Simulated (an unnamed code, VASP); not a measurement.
**CaHCl in two plane-wave programs**

One calculation is typed for both programs; each brings its own data sets and cutoff. How far apart do they land? The structure shown is the end of the VASP relaxation below.

Program: the unnamed code. Level of theory: plane waves, with VASP 6.6.1 beside it; single point at LDA and band structure at LDA. Results are calculated unless marked as measured.

## 1. Set-up

The cell holds 18 atoms: 6 Cl, 6 Ca and 6 H. Cell: a = 3.851 Å, b = 3.851 Å, c = 32.907 Å, α = 90.0°, β = 90.0°, γ = 90.0°. It derives from CaHCl. As first built, before any earlier steps moved the atoms: kind sheets cut from a layered crystal; sheets 3. Vacuum lies along c.

## 2. VASP: relaxation, LDA

This run makes the geometry at which the two programs are then compared.

Lines of VASP's logs that name or quote its potential files are left out.

INCAR

```
SYSTEM = CaHCl
PREC = Normal
ENCUT = 300
EDIFF = 1E-05
NELM = 120
ISMEAR = 0
SIGMA = 0.05
LREAL = Auto
ALGO = Fast
GGA = CA
NBANDS = 66
LORBIT = 11
LWAVE = .FALSE.
LCHARG = .FALSE.
KPAR = 4
IBRION = 2
NSW = 40
ISIF = 2
EDIFFG = -0.03
POTIM = 0.4
MAXMIX = 40
IDIPOL = 3
LDIPOL = .TRUE.
DIPOL = 0.5 0.5 0.5
```

POSCAR

```
CaHCl
1.0
    3.8510000000      0.0000000000      0.0000000000
    0.0000000000      3.8510000000      0.0000000000
    0.0000000000      0.0000000000     32.9072100000
Cl Ca H
6 6 6
Direct
    0.5000000000      0.0000000000      0.7720864210
    0.0000000000      0.5000000000      0.6449042630
    0.5000000000      0.0000000000      0.5635910790
    0.0000000000      0.5000000000      0.4364089210
    0.5000000000      0.0000000000      0.3550957370
    0.0000000000      0.5000000000      0.2279135790
    0.0000000000      0.5000000000      0.7389356620
    0.5000000000      0.0000000000      0.6780550220
    0.0000000000      0.5000000000      0.5304403200
    0.5000000000      0.0000000000      0.4695596800
    0.0000000000      0.5000000000      0.3219449780
    0.5000000000      0.0000000000      0.2610643380
    0.5000000000      0.5000000000      0.7084953420
    0.0000000000      0.0000000000      0.7084953420
    0.5000000000      0.5000000000      0.5000000000
    0.0000000000      0.0000000000      0.5000000000
    0.5000000000      0.5000000000      0.2915046580
    0.0000000000      0.0000000000      0.2915046580
```

KPOINTS

```
Automatic mesh
0
Gamma
6 6 1
0 0 0
```

Potentials, in the order of the species: Cl, Ca_pv and H (LDA family, release 64).

Launch:

```bash
$ mpirun -np 4 vasp_std
```

Numbers of over 12 decimals in the logs are rounded to 6 here.

The program printed:

```text
[banner, memory and clock lines left out]
running    4 mpi-ranks, on    1 nodes
 distrk:  each k-point on    1 cores,    4 groups
 distr:  one band on    1 cores,    1 groups

 POSCAR found type information on POSCAR ClCaH
 POSCAR found :  3 types and      18 ions
 LDA part: xc-table for (Slater(with rela. corr.)+CA(PZ))
 , standard interpolation
 POSCAR, INCAR and KPOINTS ok, starting setup
 FFT: planning ... GRIDC
 FFT: planning ... GRID_SOFT
 FFT: planning ... GRID
 WAVECAR not read
 entering main loop
       N       E                     dE             d eps       ncg     rms          rms(c)
DAV:   1     0.127585641614E+04    0.12759E+04   -0.24209E+04  1654   0.153E+03
DAV:   2     0.324413210551E+03   -0.95144E+03   -0.91616E+03  1320   0.526E+02
DAV:   3    -0.210908219151E+02   -0.34550E+03   -0.32963E+03  1872   0.232E+02
DAV:   4    -0.774604207012E+02   -0.56370E+02   -0.55590E+02  2088   0.111E+02
DAV:   5    -0.801198062041E+02   -0.26594E+01   -0.26442E+01  2048   0.296E+01    0.124E+01
RMM:   6    -0.763706516633E+02    0.37492E+01   -0.58814E+00  1853   0.113E+01    0.651E+00
RMM:   7    -0.751726748446E+02    0.11980E+01   -0.82350E+00  2011   0.866E+00    0.184E+00
RMM:   8    -0.751621631840E+02    0.10512E-01   -0.49006E-01  1861   0.435E+00    0.956E-01
RMM:   9    -0.751667118624E+02   -0.45487E-02   -0.22992E-01  2040   0.195E+00    0.321E-01
RMM:  10    -0.751695843312E+02   -0.28725E-02   -0.40706E-02  1972   0.885E-01    0.218E-01
RMM:  11    -0.751723583060E+02   -0.27740E-02   -0.15783E-02  1991   0.534E-01    0.102E-01
RMM:  12    -0.751728622871E+02   -0.50398E-03   -0.51372E-03  2077   0.314E-01    0.747E-02
RMM:  13    -0.751746138319E+02   -0.17515E-02   -0.23287E-03  2058   0.189E-01    0.405E-02
RMM:  14    -0.751748900926E+02   -0.27626E-03   -0.89620E-04  2061   0.114E-01    0.192E-02
RMM:  15    -0.751755569645E+02   -0.66687E-03   -0.41472E-04  1814   0.826E-02    0.131E-02
RMM:  16    -0.751756520728E+02   -0.95108E-04   -0.15910E-04  1576   0.579E-02    0.659E-03
RMM:  17    -0.751757495296E+02   -0.97457E-04   -0.73530E-05  1377   0.416E-02    0.458E-03
RMM:  18    -0.751758129834E+02   -0.63454E-04   -0.49055E-05  1246   0.398E-02    0.480E-03
RMM:  19    -0.751758294114E+02   -0.16428E-04   -0.19955E-05  1086   0.295E-02    0.539E-03
RMM:  20    -0.751758811206E+02   -0.51709E-04   -0.17958E-05  1056   0.294E-02    0.441E-03
RMM:  21    -0.751759111092E+02   -0.29989E-04   -0.19123E-05   979   0.230E-02    0.226E-03
RMM:  22    -0.751759165082E+02   -0.53990E-05   -0.15258E-05   954   0.249E-02
   1 F= -.75175917E+02 E0= -.75175917E+02  d E =-.751759E+02
[... from here on, the cycles between the ionic steps are left out ...]
   2 F= -.75386376E+02 E0= -.75386376E+02  d E =-.210460E+00
  23 F= -.76383592E+02 E0= -.76383592E+02  d E =-.195237E-01
  24 F= -.76386313E+02 E0= -.76386313E+02  d E =-.222446E-01
  25 F= -.76387314E+02 E0= -.76387314E+02  d E =-.232458E-01
  26 F= -.76387287E+02 E0= -.76387287E+02  d E =-.232185E-01
  27 F= -.76389406E+02 E0= -.76389406E+02  d E =-.211897E-02
  28 F= -.76389729E+02 E0= -.76389729E+02  d E =-.244213E-02
[...]
WARNING in EDDRMM: call to ZHEGV failed, returncode =   6  3     46
  29 F= -.76389690E+02 E0= -.76389690E+02  d E =-.240299E-02
  30 F= -.76389738E+02 E0= -.76389738E+02  d E =-.245164E-02
  31 F= -.76389721E+02 E0= -.76389721E+02  d E =-.243386E-02
 curvature:  -1.25 expect dE=-0.379E-03 dE for cont linesearch -0.706E-04
 ZBRENT: accuracy reached
 trial: gam= 0.06034 g(F)=  0.304E-03 g(S)=  0.000E+00 ort = 0.241E-03 (trialstep = 0.337E+01)
 search vector abs. value=  0.336E-03
 bond charge predicted
       N       E                     dE             d eps       ncg     rms          rms(c)
DAV:   1    -0.763875944082E+02    0.21233E-02   -0.21584E-01  1926   0.250E+00    0.179E-01
RMM:   2    -0.763905598907E+02   -0.29655E-02   -0.29503E-02  1941   0.771E-01    0.202E-01
RMM:   3    -0.763902277486E+02    0.33214E-03   -0.45761E-03  1944   0.355E-01    0.102E-01
RMM:   4    -0.763904287267E+02   -0.20098E-03   -0.96206E-04  1871   0.183E-01    0.892E-02
RMM:   5    -0.763902955439E+02    0.13318E-03   -0.39811E-04  1950   0.836E-02    0.930E-02
RMM:   6    -0.763902810752E+02    0.14469E-04   -0.25884E-04  1717   0.547E-02    0.740E-02
RMM:   7    -0.763903475481E+02   -0.66473E-04   -0.18584E-04  1568   0.496E-02    0.843E-02
RMM:   8    -0.763903519469E+02   -0.43988E-05   -0.50579E-05  1449   0.420E-02
  32 F= -.76390352E+02 E0= -.76390352E+02  d E =-.631443E-03
 trial-energy change:   -0.000631  1 .order   -0.000668   -0.001073   -0.000264
 step:   4.4718(harm=  4.4718)  dis= 0.00823  next Energy=   -76.390432 (dE=-0.711E-03)
 reached required accuracy - stopping structural energy minimisation
```

OUTCAR, selected parts (step 2):

```text
ion  position               nearest neighbor table
   1  0.500  0.000  0.772-   7 2.93   7 2.93   7 2.93   7 2.93   8 3.09
   2  0.000  0.500  0.645-   8 2.93   8 2.93   8 2.93   8 2.93   7 3.09
   3  0.500  0.000  0.564-   9 2.93   9 2.93   9 2.93   9 2.93  10 3.09
   4  0.000  0.500  0.436-  10 2.93  10 2.93  10 2.93  10 2.93   9 3.09
   5  0.500  0.000  0.355-  11 2.93  11 2.93  11 2.93  11 2.93  12 3.09
   6  0.000  0.500  0.228-  12 2.93  12 2.93  12 2.93  12 2.93  11 3.09
   7  0.000  0.500  0.739-  13 2.17  14 2.17  14 2.17  13 2.17   1 2.93   1 2.93   1 2.93   1 2.93
                             2 3.09   8 3.38   8 3.38   8 3.38   8 3.38
   8  0.500  0.000  0.678-  13 2.17  14 2.17  13 2.17  14 2.17   2 2.93   2 2.93   2 2.93   2 2.93
                             1 3.09   7 3.38   7 3.38   7 3.38   7 3.38
   9  0.000  0.500  0.530-  15 2.17  16 2.17  16 2.17  15 2.17   3 2.93   3 2.93   3 2.93   3 2.93
                             4 3.09  10 3.38  10 3.38  10 3.38  10 3.38
  10  0.500  0.000  0.470-  15 2.17  16 2.17  15 2.17  16 2.17   4 2.93   4 2.93   4 2.93   4 2.93
                             3 3.09   9 3.38   9 3.38   9 3.38   9 3.38
  11  0.000  0.500  0.322-  17 2.17  18 2.17  18 2.17  17 2.17   5 2.93   5 2.93   5 2.93   5 2.93
                             6 3.09  12 3.38  12 3.38  12 3.38  12 3.38
  12  0.500  0.000  0.261-  17 2.17  18 2.17  17 2.17  18 2.17   6 2.93   6 2.93   6 2.93   6 2.93
                             5 3.09  11 3.38  11 3.38  11 3.38  11 3.38
  13  0.500  0.500  0.708-   8 2.17   8 2.17   7 2.17   7 2.17
  14  0.000  0.000  0.708-   8 2.17   8 2.17   7 2.17   7 2.17
  15  0.500  0.500  0.500-   9 2.17  10 2.17  10 2.17   9 2.17
  16  0.000  0.000  0.500-   9 2.17  10 2.17   9 2.17  10 2.17
  17  0.500  0.500  0.292-  11 2.17  11 2.17  12 2.17  12 2.17
  18  0.000  0.000  0.292-  11 2.17  11 2.17  12 2.17  12 2.17

  LATTYP: Found a simple tetragonal cell.
 ALAT       =     3.8510000000
 C/A-ratio  =     8.5451077642

 Subroutine GETGRP returns: Found 16 space group operations
 (whereof  8 operations were pure point group operations)

The static configuration has the point symmetry D_2d.
 The point group associated with its full space group is D_4h.

 Found     10 irreducible k-points:

   k-points           NKPTS =     10   k-points in BZ     NKDIM =     10   number of bands    NBANDS=     66

   dimension x,y,z NGX =    16 NGY =   16 NGZ =  140
   dimension x,y,z NGXF=    32 NGYF=   32 NGZF=  280

   ENCUT  =  300.0 eV  22.05 Ry    4.70 a.u.   5.44  5.44 46.47*2*pi/ulx,y,z

   NELECT =      96.0000    total number of electrons

 k-points in reciprocal lattice and weights: Automatic mesh
   0.00000000  0.00000000  0.00000000       0.028
   0.16666667  0.00000000  0.00000000       0.111
   0.33333333  0.00000000  0.00000000       0.111
   0.50000000  0.00000000  0.00000000       0.056
   0.16666667  0.16666667  0.00000000       0.111
   0.33333333  0.16666667  0.00000000       0.222
   0.50000000  0.16666667  0.00000000       0.111
   0.33333333  0.33333333  0.00000000       0.111
   0.50000000  0.33333333  0.00000000       0.111
   0.50000000  0.50000000  0.00000000       0.028

 dipolmoment           0.000000      0.000000      0.000000 electrons x Angstroem

 average (electrostatic) potential at core
       1 -99.4671       2 -99.8303       3 -99.8238       4 -99.8238       5 -99.8303
       6 -99.4671       7 -49.5820       8 -49.4091       9 -49.4263      10 -49.4263
      11 -49.4091      12 -49.5820      13 -34.1358      14 -34.1358      15 -34.1156
      16 -34.1156      17 -34.1358      18 -34.1358

 E-fermi :  -1.2063

 k-point     1 :       0.0000    0.0000    0.0000
  band No.  band energies     occupation
    ...
     44      -1.9440      2.00000
     45      -1.6368      2.00000
     46      -1.6040      2.00000
     47      -1.5940      2.00000
     48      -1.5474      2.00000
     49       2.2294      0.00000
     50       2.4812      0.00000
     51       2.6809      0.00000
     52       3.1506      0.00000
     53       3.2100      0.00000
    ...

 k-point     2 :       0.1667    0.0000    0.0000
  band No.  band energies     occupation
    ...
     44      -1.8382      2.00000
     45      -1.7092      2.00000
     46      -1.5693      2.00000
     47      -1.5263      2.00000
     48      -1.4819      2.00000
     49       2.7144      0.00000
     50       2.8796      0.00000
     51       3.0253      0.00000
     52       3.1301      0.00000
     53       3.2466      0.00000
    ...

 k-point     3 :       0.3333    0.0000    0.0000
  band No.  band energies     occupation
    ...
     44      -1.8564      2.00000
     45      -1.7588      2.00000
     46      -1.6625      2.00000
     47      -1.5760      2.00000
     48      -1.5491      2.00000
     49       3.1750      0.00000
     50       3.2656      0.00000
     51       3.4513      0.00000
     52       3.4641      0.00000
     53       3.5271      0.00000
    ...

  Total       -9.4722900     -9.4722900     -1.9477006      0.0000000      0.0000000     -0.0000000
  in kB      -31.0976425    -31.0976425     -6.3943246      0.0000000      0.0000000     -0.0000000
  external PRESSURE =     -22.8632032 kB  Pullay stress =       0.0000000 kB

  energy-cutoff  :      300.00
  volume of cell :      488.02
      direct lattice vectors                 reciprocal lattice vectors
     3.851000000  0.000000000  0.000000000     0.259672812  0.000000000  0.000000000
     0.000000000  3.851000000  0.000000000     0.000000000  0.259672812  0.000000000
     0.000000000  0.000000000 32.907210000     0.000000000  0.000000000  0.030388477

 POSITION                                       TOTAL-FORCE (eV/Angst)
 -----------------------------------------------------------------------------------
      1.92550      0.00000     25.13180        -0.000000     -0.000000     -0.013655
      3.85100      1.92550     20.60710        -0.000000      0.000000     -0.010256
      1.92550      3.85100     18.69131         0.000000      0.000000      0.003791
      3.85100      1.92550     14.21590         0.000000     -0.000000     -0.003791
      1.92550      0.00000     12.30011        -0.000000     -0.000000      0.010256
      0.00000      1.92550      7.77541        -0.000000      0.000000      0.013655
      0.00000      1.92550     24.07437        -0.000000      0.000000     -0.017356
      1.92550      0.00000     21.58368        -0.000000     -0.000000      0.004730
      0.00000      1.92550     17.71545        -0.000000     -0.000000     -0.004842
      1.92550      0.00000     15.19176         0.000000     -0.000000      0.004842
      0.00000      1.92550     11.32353        -0.000000      0.000000     -0.004730
      1.92550      0.00000      8.83284        -0.000000     -0.000000      0.017356
      1.92550      1.92550     22.83315        -0.000000     -0.000000      0.000958
      3.85100      0.00000     22.83315        -0.000000     -0.000000      0.000958
      1.92550      1.92550     16.45360        -0.000000     -0.000000     -0.000000
      3.85100      0.00000     16.45360        -0.000000     -0.000000     -0.000000
      1.92550      1.92550     10.07406        -0.000000     -0.000000     -0.000958
      0.00000      0.00000     10.07406        -0.000000     -0.000000     -0.000958
 -----------------------------------------------------------------------------------
    total drift:                                0.000000      0.000000      0.000000

  FREE ENERGIE OF THE ION-ELECTRON SYSTEM (eV)
  ---------------------------------------------------
  free  energy   TOTEN  =       -76.3903519469 eV

  energy  without entropy=      -76.3903519469  energy(sigma->0) =      -76.39035195

 reached required accuracy - stopping structural energy minimisation

 vacuum level on the upper side and lower side of the slab         4.675         4.675

 total charge
# of ion       s       p       d       tot
------------------------------------------
    1        1.587   3.531   0.000   5.117
    2        1.589   3.552   0.000   5.141
    3        1.589   3.552   0.000   5.141
    4        1.589   3.552   0.000   5.141
    5        1.589   3.552   0.000   5.141
    6        1.587   3.531   0.000   5.117
    7        0.193   6.154   0.496   6.843
    8        0.200   6.168   0.535   6.903
    9        0.199   6.167   0.532   6.898
   10        0.199   6.167   0.532   6.898
   11        0.200   6.168   0.535   6.903
   12        0.193   6.154   0.496   6.843
   13        0.537   0.002   0.000   0.539
   14        0.537   0.002   0.000   0.539
   15        0.536   0.002   0.000   0.537
   16        0.536   0.002   0.000   0.537
   17        0.537   0.002   0.000   0.539
   18        0.537   0.002   0.000   0.539
--------------------------------------------------
tot         13.934  58.259   3.125  75.318

[... 3 further parts left out ...]
```

The run keeps the 16 symmetry operations of its start, so it cannot find a distortion of lower symmetry.

(Continued in part 2 of 3.)

[Lines on the potential files, build, host, timing and source positions are cut from VASP's logs without a mark.]

[Logs are printed without paths, hosts, clocks, repeated set-up lines and the standing remarks that a program may print on its own settings, such as how far it seeks lower states.]

[Hosts, paths, dates, database ids (printed as entryN), source tags and the programs' standing remarks are cut or masked in the printed files.]
